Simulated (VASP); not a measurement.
# TiPd (Pm-3m) in VASP: further runs

Runs on TiPd. Level: PBEsol. Tasks: single point.

Everything below comes from runs of VASP 6.6.1. Logs are shortened: lines on timing, memory, paths and dates and some standing lists are left out, and cuts for length are marked.

## 1. The cell of the first run

It takes space group Pm-3m (No. 221, cubic). The conventional cell has a = 3.021 Å, b = 3.021 Å, c = 3.021 Å, α = 90.00°, β = 90.00°, γ = 90.00°. Ti (site symmetry m-3m) has 8 Pd at 2.62 Å and 6 Ti at 3.02 Å within 3.5 Å. Pd (site symmetry m-3m) has 8 Ti at 2.62 Å and 6 Pd at 3.02 Å within 3.5 Å.

## 2. Single point, PBEsol (strain -0.050 along x and y, -0.050 along z)

Contents of INCAR:

```
SYSTEM = TiPd
PREC = Accurate
ENCUT = 520
EDIFF = 1E-6
ISMEAR = 0
SIGMA = 0.15
LREAL = .False.
LASPH = .True.
NELM = 100
ALGO = Normal
ISIF = 2
LWAVE = .False.
LCHARG = .False.
GGA = PS
NBANDS = 18
```

Contents of KPOINTS:

```
regular mesh
0
Gamma
  16 16 16
  0 0 0
```

Contents of POSCAR:

```
TiPd
1.0
    3.0210000000      0.0000000000      0.0000000000
    0.0000000000      3.0210000000      0.0000000000
    0.0000000000      0.0000000000      3.0210000000
Ti Pd
1 1
Direct
    0.5000000000      0.5000000000      0.5000000000
    0.0000000000      0.0000000000      0.0000000000
```

Potentials or basis: VASP PAW PBE potentials, release 64 (Ti_sv, Pd).

Command:

```bash
cat potpaw_PBE.64/Ti_sv/POTCAR potpaw_PBE.64/Pd/POTCAR > POTCAR
mpirun -np 1 vasp_std > vasp.out
```

OUTCAR:

```text
SYSTEM = TiPd
   PREC = Accurate
   ENCUT = 520
   EDIFF = 1E-6
   ISMEAR = 0
   LREAL = .False.
   LASPH = .True.
   NELM = 100
   ISIF = 2
   GGA = PS

 ion  position               nearest neighbor table
   1  0.500  0.500  0.500-   2 2.62   2 2.62   2 2.62   2 2.62   2 2.62   2 2.62   2 2.62   2 2.62

   2  0.000  0.000  0.000-   1 2.62   1 2.62   1 2.62   1 2.62   1 2.62   1 2.62   1 2.62   1 2.62

  LATTYP: Found a simple cubic cell.
 ALAT       =     3.0210000000

  Lattice vectors:

 A1 = (   3.0210000000,   0.0000000000,   0.0000000000)
 A2 = (   0.0000000000,   3.0210000000,   0.0000000000)
 A3 = (   0.0000000000,   0.0000000000,   3.0210000000)

Analysis of symmetry for initial positions (statically):
=====================================================================
 Subroutine PRICEL returns:
 Original cell was already a primitive cell.

 Routine SETGRP: Setting up the symmetry group for a
 simple cubic supercell.

 Subroutine GETGRP returns: Found 48 space group operations
 (whereof 48 operations were pure point group operations)
 out of a pool of 48 trial point group operations.

The static configuration has the point symmetry O_h .

Analysis of symmetry for dynamics (positions and initial velocities):
=====================================================================
 Subroutine PRICEL returns:
 Original cell was already a primitive cell.

 Routine SETGRP: Setting up the symmetry group for a
 simple cubic supercell.

 Subroutine GETGRP returns: Found 48 space group operations
 (whereof 48 operations were pure point group operations)
 out of a pool of 48 trial point group operations.

The dynamic configuration has the point symmetry O_h .

 Subroutine INISYM returns: Found 48 space group operations
 (whereof 48 operations are pure point group operations),
 and found     1 'primitive' translations

----------------------------------------------------------------------------------------

                                     Primitive cell

  volume of cell :      27.5710

  direct lattice vectors                    reciprocal lattice vectors
     3.021000000  0.000000000  0.000000000     0.331016220  0.000000000  0.000000000
     0.000000000  3.021000000  0.000000000     0.000000000  0.331016220  0.000000000
     0.000000000  0.000000000  3.021000000     0.000000000  0.000000000  0.331016220

  length of vectors
     3.021000000  3.021000000  3.021000000     0.331016220  0.331016220  0.331016220

  position of ions in fractional coordinates (direct lattice)
     0.500000000  0.500000000  0.500000000
     0.000000000  0.000000000  0.000000000

  ion indices of the primitive-cell ions
   primitive index   ion index
                 1           1
                 2           2

----------------------------------------------------------------------------------------

 KPOINTS: regular mesh

Automatic generation of k-mesh.
 Grid dimensions read from file:
 generate k-points for:   16   16   16

 Generating k-lattice:

  Cartesian coordinates                     Fractional coordinates (reciprocal lattice)
     0.020688514  0.000000000  0.000000000     0.062500000  0.000000000  0.000000000
     0.000000000  0.020688514  0.000000000     0.000000000  0.062500000  0.000000000
     0.000000000  0.000000000  0.020688514     0.000000000  0.000000000  0.062500000

  Length of vectors
     0.020688514  0.020688514  0.020688514

  Shift w.r.t. Gamma in fractional coordinates (k-lattice)
     0.000000000  0.000000000  0.000000000

 Subroutine IBZKPT returns following result:
 ===========================================

 Found    165 irreducible k-points:

 Following reciprocal coordinates:
            Coordinates               Weight
  0.000000  0.000000  0.000000      1.000000
  0.062500  0.000000  0.000000      6.000000
  0.125000  0.000000  0.000000      6.000000
  0.187500  0.000000  0.000000      6.000000
  0.250000  0.000000  0.000000      6.000000
  0.312500  0.000000  0.000000      6.000000
[... 16 lines left out ...]
  0.437500  0.125000  0.000000     24.000000
  0.500000  0.125000  0.000000     12.000000
 [... further k-points ...]
   k-points           NKPTS =    165   k-points in BZ     NKDIM =    165   number of bands    NBANDS=     18
   number of dos      NEDOS =    301   number of ions     NIONS =      2
   total plane-waves  NPLWV =  13824
   dimension x,y,z NGX =    24 NGY =   24 NGZ =   24
   dimension x,y,z NGXF=    48 NGYF=   48 NGZF=   48
   ions per type =               1   1
   NGX,Y,Z   is equivalent  to a cutoff of  13.21, 13.21, 13.21 a.u.
   NGXF,Y,Z  is equivalent  to a cutoff of  26.41, 26.41, 26.41 a.u.
 SYSTEM =  TiPd
   PREC   = accura    normal or accurate (medium, high low for compatibility)
   ISTART =      0    job   : 0-new  1-cont  2-samecut
   ICHARG =      2    charge: 1-file 2-atom 10-const
   ISPIN  =      1    spin polarized calculation?
   LNONCOLLINEAR =      F non collinear calculations
   LSORBIT =      F    spin-orbit coupling
   LASPH  =      T    aspherical Exc in radial PAW
   ENCUT  =  520.0 eV  38.22 Ry    6.18 a.u.   5.62  5.62  5.62*2*pi/ulx,y,z
   NELM   =    100;   NELMIN=  2; NELMDL= -5     # of ELM steps
   EDIFF  = 0.1E-05   stopping-criterion for ELM
   LREAL  =      F    real-space projection
   EDIFFG = 0.1E-04   stopping-criterion for IOM
   NSW    =      0    number of steps for IOM
   IBRION =     -1    ionic relax: 0-MD 1-quasi-New 2-CG
   NFREE  =      0    steps in history (QN), initial steepest desc. (CG)
   ISIF   =      2    stress and relaxation
   ISYM   =      2    0-nonsym 1-usesym 2-fastsym
   POTIM  = 0.5000    time-step for ionic-motion
   TEBEG  =    0.0;   TEEND  =   0.0 temperature during run
   PSTRESS=    0.0 pullay stress
   NELECT =      22.0000    total number of electrons
   NUPDOWN=      -1.0000    fix difference up-down
   EMIN   =  10.00;   EMAX   =-10.00  energy-range for DOS
   EFERMI =   0.00;   METHOD = LEGACY
   ISMEAR =     0;   SIGMA  =   0.15  broadening in eV -4-tet -1-fermi 0-gaus
   EFERMI_NEDOS =   21; number of points for ismear=-14 and -15
   IALGO  =     38    algorithm
   IMIX   =      4    mixing-type and parameters
     AMIX     =   0.40;   BMIX     =  1.00
     AMIX_MAG =   1.60;   BMIX_MAG =  1.00
  volume/ion in A,a.u.               =      13.79        93.03
[... 20 lines left out ...]
  ---------------------------------------------------
  ext. energy  EPLUGINS =         0.00000000
  ---------------------------------------------------
  free energy    TOTEN  =       -15.06151873 eV

  energy without entropy =      -15.02820789  energy(sigma->0) =      -15.04486331

 E-fermi :  11.7905     XC(G=0): -13.3153

 val. band max:       11.7864001361   @ k =   0.3750   0.2500   0.2500
 cond. band min:      11.7972411458   @ k =   0.3750   0.1875   0.1250
 fundamental gap:      0.0108410098
 Fermi energy:        11.7905052964

 k-point     1 :       0.0000    0.0000    0.0000
  band No.  band energies     occupation
      1     -45.2714      2.00000
      2     -21.5065      2.00000
      3     -21.5065      2.00000
      4     -21.5065      2.00000
      5       3.6297      2.00000
      6       5.5329      2.00000
[... 10 lines left out ...]
     17      20.6205      0.00000
     18      20.6205      0.00000

 k-point     2 :       0.0625    0.0000    0.0000
  band No.  band energies     occupation
      1     -45.2703      2.00000
      2     -21.5177      2.00000
      3     -21.5060      2.00000
      4     -21.5060      2.00000
      5       3.7117      2.00000
      6       5.5647      2.00000
[... 10 lines left out ...]
     17      20.8475      0.00000
     18      20.8475      0.00000

 k-point     3 :       0.1250    0.0000    0.0000
  band No.  band energies     occupation
      1     -45.2669      2.00000
      2     -21.5496      2.00000
      3     -21.5046      2.00000
      4     -21.5046      2.00000
      5       3.9525      2.00000
      6       5.6580      2.00000
[... 10 lines left out ...]
     17      21.4727      0.00000
     18      21.4727      0.00000

 k-point     4 :       0.1875    0.0000    0.0000
  band No.  band energies     occupation
      1     -45.2619      2.00000
      2     -21.5970      2.00000
      3     -21.5025      2.00000
      4     -21.5025      2.00000
      5       4.3342      2.00000
      6       5.8064      2.00000
[... 10 lines left out ...]
     17      22.3854      0.00000
     18      22.3854      0.00000

 k-point     5 :       0.2500    0.0000    0.0000
  band No.  band energies     occupation
      1     -45.2560      2.00000
      2     -21.6526      2.00000
      3     -21.5000      2.00000
      4     -21.5000      2.00000
      5       4.8215      2.00000
      6       5.9973      2.00000
[... 10 lines left out ...]
     17      23.4900      0.00000
     18      23.4900      0.00000

 k-point     6 :       0.3125    0.0000    0.0000
  band No.  band energies     occupation
      1     -45.2500      2.00000
      2     -21.7077      2.00000
      3     -21.4975      2.00000
      4     -21.4975      2.00000
      5       5.3492      2.00000
      6       6.2106      2.00000
[... 10 lines left out ...]
     17      24.7185      0.00000
     18      24.7185      0.00000

 k-point     7 :       0.3750    0.0000    0.0000
  band No.  band energies     occupation
      1     -45.2450      2.00000
      2     -21.7541      2.00000
      3     -21.4954      2.00000
      4     -21.4954      2.00000
      5       5.8150      2.00000
      6       6.4148      2.00000
[... 10 lines left out ...]
     17      26.0148      0.00000
     18      26.0148      0.00000

 k-point     8 :       0.4375    0.0000    0.0000
  band No.  band energies     occupation
      1     -45.2416      2.00000
      2     -21.7849      2.00000
      3     -21.4940      2.00000
      4     -21.4940      2.00000
      5       6.1194      2.00000
      6       6.5674      2.00000
[... 10 lines left out ...]
     17      27.3017      0.00000
     18      27.3017      0.00000
[... 229 lines left out ...]
     17      21.1301      0.00000
     18      22.9063      0.00000

 k-point    20 :       0.2500    0.1250    0.0000
  band No.  band energies     occupation
      1     -45.2520      2.00000
      2     -21.6480      2.00000
      3     -21.5395      2.00000
      4     -21.4969      2.00000
      5       5.0508      2.00000
      6       6.1251      2.00000
[... 10 lines left out ...]
     17      22.0316      0.00000
     18      23.8790      0.00000

 k-point    21 :       0.3125    0.1250    0.0000
  band No.  band energies     occupation
      1     -45.2462      2.00000
      2     -21.7018      2.00000
      3     -21.5360      2.00000
      4     -21.4939      2.00000
      5       5.5125      2.00000
      6       6.3197      2.00000
[... 10 lines left out ...]
     17      23.0001      0.00000
     18      25.0012      0.00000

 k-point    22 :       0.3750    0.1250    0.0000
  band No.  band energies     occupation
      1     -45.2414      2.00000
      2     -21.7471      2.00000
      3     -21.5330      2.00000
      4     -21.4914      2.00000
      5       5.9110      2.00000
      6       6.5190      2.00000
[... 10 lines left out ...]
     17      23.9534      0.00000
     18      26.2182      0.00000

 k-point    23 :       0.4375    0.1250    0.0000
  band No.  band energies     occupation
      1     -45.2381      2.00000
      2     -21.7772      2.00000
      3     -21.5310      2.00000
      4     -21.4898      2.00000
      5       6.1740      2.00000
      6       6.7049      2.00000
[... 10 lines left out ...]
     17      24.8259      0.00000
     18      26.7459      0.00000

 k-point    24 :       0.5000    0.1250    0.0000
  band No.  band energies     occupation
      1     -45.2370      2.00000
      2     -21.7878      2.00000
      3     -21.5304      2.00000
      4     -21.4892      2.00000
      5       6.2643      2.00000
      6       6.8160      2.00000
[... 10 lines left out ...]
     17      25.3660      0.00000
     18      26.2382      0.00000

 [... further k-points ...]

------------------------ aborting loop because EDIFF is reached ----------------------------------------

  FORCE on cell =-STRESS in cart. coord.  units (eV):
  Direction    XX          YY          ZZ          XY          YZ          ZX
  --------------------------------------------------------------------------------------
  -------------------------------------------------------------------------------------
  Total        4.0311927      4.0311927      4.0311927     -0.0000000      0.0000000      0.0000000
  in kB      234.2566701    234.2566701    234.2566701     -0.0000000      0.0000000      0.0000000
  external PRESSURE =     234.2566701 kB  Pullay stress =       0.0000000 kB

 VOLUME and BASIS-vectors are now :
 -----------------------------------------------------------------------------
  energy-cutoff  :      520.00
  volume of cell :       27.57
      direct lattice vectors                 reciprocal lattice vectors
     3.021000000  0.000000000  0.000000000     0.331016220  0.000000000  0.000000000
     0.000000000  3.021000000  0.000000000     0.000000000  0.331016220  0.000000000
     0.000000000  0.000000000  3.021000000     0.000000000  0.000000000  0.331016220

 POSITION                                       TOTAL-FORCE (eV/Angst)
 -----------------------------------------------------------------------------------
      1.51050      1.51050      1.51050         0.000000      0.000000      0.000000
      0.00000      0.00000      0.00000         0.000000      0.000000      0.000000
 -----------------------------------------------------------------------------------
    total drift:                                0.000000      0.000000     -0.000000

  FREE ENERGIE OF THE ION-ELECTRON SYSTEM (eV)
  ---------------------------------------------------
  free  energy   TOTEN  =       -15.0615187313 eV

  energy  without entropy=      -15.0282078931  energy(sigma->0) =      -15.04486331
```

Wall time 20 s (1 thread of Intel Xeon 6975P-C (Granite Rapids), shared host); peak memory 0.2 GiB.

Results:

| Quantity | Value |
| --- | --- |
| Free energy | -15.0615 eV |
| Pressure | 23.4 GPa |
| Band gap on the k mesh | zero (bands 11 and 12 overlap by 2.67 eV) |

Caveat: the cell differs from its parent crystal (strain -0.050 along x and y, -0.050 along z); the cell stands under pressure; the PAW data sets were made with another functional, which shifts forces and pressure a little.

## 3. Single point, PBEsol (strain -0.025 along x and y, -0.025 along z)

Contents of INCAR:

```
ALGO = Fast ; EDIFF = 1E-6
ENCUT = 520 ; GGA = PS
ISIF = 2 ; ISMEAR = 0
LASPH = True ; LCHARG = False
LREAL = False ; LWAVE = False
NBANDS = 18 ; NELM = 80
PREC = Accurate ; SIGMA = 0.15
```

Contents of KPOINTS:

```
k-points
0
Gamma
  16 16 16
```

Contents of POSCAR:

```
TiPd
1.0
    3.1005000000      0.0000000000      0.0000000000
    0.0000000000      3.1005000000      0.0000000000
    0.0000000000      0.0000000000      3.1005000000
Ti Pd
1 1
Direct
    0.5000000000      0.5000000000      0.5000000000
    0.0000000000      0.0000000000      0.0000000000
```

Potentials or basis: VASP PAW PBE potentials, release 64 (Ti_sv, Pd).

Command:

```bash
cat potpaw_PBE.64/Ti_sv/POTCAR potpaw_PBE.64/Pd/POTCAR > POTCAR
mpirun -np 1 vasp_std > vasp.out
```

It took 44 s on 1 thread of Intel Xeon 6975P-C (Granite Rapids), shared host; peak memory 0.21 GiB.

Results (log left out):

- Free energy: -15.2560 eV
- Pressure: 5.5 GPa
- Band gap on the k mesh: zero (bands 11 and 12 overlap by 2.38 eV)

Levels at points of the mesh, in eV from the Fermi level:
```tsv
k point	band 9	band 10	band 11	band 12	band 13	band 14
(0.00, 0.00, 0.00)	-3.26	-3.26	0.49	0.49	2.35	2.35
(0.50, 0.00, 0.00)	-3.59	-2.82	-1.02	-0.51	0.36	0.36
(0.50, 0.50, 0.00)	-2.05	-0.75	0.48	0.48	0.96	2.41
(0.50, 0.50, 0.50)	-1.99	-1.89	-1.89	-1.89	2.56	2.56
```

Caveat: the cell differs from its parent crystal (strain -0.025 along x and y, -0.025 along z); the cell stands under pressure; the PAW data sets were made with another functional, which shifts forces and pressure a little.

## 4. Single point, PBEsol (strain +0.025 along x and y, +0.025 along z)

Contents of INCAR:

```
SYSTEM = TiPd
ALGO = Normal
EDIFF = 1E-6
ENCUT = 520
GGA = PS
ISIF = 2
ISMEAR = 0
LASPH = .TRUE.
LCHARG = .FALSE.
LREAL = .FALSE.
LWAVE = .FALSE.
NBANDS = 18
NELM = 60
PREC = Accurate
SIGMA = 0.15
```

Contents of KPOINTS:

```
k-points
0
G
  16 16 16
  0 0 0
```

Contents of POSCAR:

```
TiPd
1.0
    3.2595000000      0.0000000000      0.0000000000
    0.0000000000      3.2595000000      0.0000000000
    0.0000000000      0.0000000000      3.2595000000
Ti Pd
1 1
Direct
    0.5000000000      0.5000000000      0.5000000000
    0.0000000000      0.0000000000      0.0000000000
```

Command:

```bash
cat potpaw_PBE.64/Ti_sv/POTCAR potpaw_PBE.64/Pd/POTCAR > POTCAR
mpirun -np 1 vasp_std > vasp.out
```

It took 23 s on 1 thread of Intel Xeon 6975P-C (Granite Rapids), shared host; peak memory 0.22 GiB.

Results (log left out):

| Property | Result |
| --- | --- |
| Free energy | -15.0625 eV |
| Pressure | -15.5 GPa |
| Band gap on the k mesh | zero (bands 11 and 12 overlap by 1.95 eV) |

Levels at points of the mesh, in eV from the Fermi level:
```csv
k point,band 8,band 9,band 10,band 11,band 12,band 13,band 14,band 15
"(0.00, 0.00, 0.00)",-2.76,-2.76,-2.76,0.40,0.40,1.89,1.89,1.89
"(0.50, 0.00, 0.00)",-3.04,-3.04,-2.41,-0.71,-0.60,0.35,0.35,1.38
"(0.50, 0.50, 0.00)",-3.58,-1.79,-0.70,0.46,0.46,0.78,1.91,1.91
"(0.50, 0.50, 0.50)",-1.76,-1.76,-1.49,-1.49,-1.49,2.08,2.08,6.21
```

Caveat: the cell differs from its parent crystal (strain +0.025 along x and y, +0.025 along z); the cell stands under tension; the PAW data sets were made with another functional, which shifts forces and pressure a little.

## 5. Single point, PBEsol (strain +0.050 along x and y, +0.050 along z)

Contents of INCAR:

```
  PREC = Accurate
  ENCUT = 520
  EDIFF = 1E-6
  ISMEAR = 0
  SIGMA = 0.15
  LREAL = F
  LASPH = T
  NELM = 100
  ALGO = Normal
  ISIF = 2
  LWAVE = F
  LCHARG = F
  GGA = PS
  NBANDS = 18
```

Contents of KPOINTS:

```
regular mesh
0
Gamma
  16 16 16
```

Contents of POSCAR:

```
TiPd
1.0
    3.3390000000      0.0000000000      0.0000000000
    0.0000000000      3.3390000000      0.0000000000
    0.0000000000      0.0000000000      3.3390000000
Ti Pd
1 1
Direct
    0.5000000000      0.5000000000      0.5000000000
    0.0000000000      0.0000000000      0.0000000000
```

Command:

```bash
cat potpaw_PBE.64/Ti_sv/POTCAR potpaw_PBE.64/Pd/POTCAR > POTCAR
mpirun -np 1 vasp_std > vasp.out
```

Wall time 42 s (1 thread of Intel Xeon 6975P-C (Granite Rapids), shared host); peak memory 0.24 GiB.

Results (log left out):

* Free energy: -14.7641 eV
* Pressure: -21.0 GPa
* Band gap on the k mesh: zero (bands 11 and 12 overlap by 1.80 eV)

Levels at points of the mesh, in eV from the Fermi level:
```
           k point  band 8  band 9  band 10  band 11  band 12  band 13  band 14  band 15
(0.00, 0.00, 0.00)   -2.54   -2.54    -2.54     0.36     0.36     1.70     1.70     1.70
(0.50, 0.00, 0.00)   -2.80   -2.80    -2.24    -0.62    -0.60     0.34     0.34     1.26
(0.50, 0.50, 0.00)   -3.27   -1.68    -0.68     0.47     0.47     0.69     1.71     1.71
(0.50, 0.50, 0.50)   -1.65   -1.65    -1.32    -1.32    -1.32     1.87     1.87     5.75
```

Caveat: the cell differs from its parent crystal (strain +0.050 along x and y, +0.050 along z); the cell stands under tension; the PAW data sets were made with another functional, which shifts forces and pressure a little.

## 6. The runs side by side

```tsv
cell	gap on the mesh (eV)	pressure (GPa)
a = 3.021 Å, 2 atoms	none	23.4
a = 3.100 Å, 2 atoms	none	5.5
a = 3.260 Å, 2 atoms	none	-15.5
a = 3.339 Å, 2 atoms	none	-21.0
```

Alike in all rows: task single point; level PBEsol; potentials or basis VASP PAW PBE potentials, release 64 (Ti_sv, Pd); no spin polarisation; k mesh 16 × 16 × 16; cutoff (eV) 520; smearing gaussian 0.15 eV.

Caveats: the PAW data sets were made with another functional, which shifts forces and pressure a little; the cell stands under pressure (at least some runs); the cell stands under tension (at least some runs).

Absolute energies hang on the potentials; compare differences alone.

The gap in the log of VASP goes by the Fermi energy; the results here count the filled bands.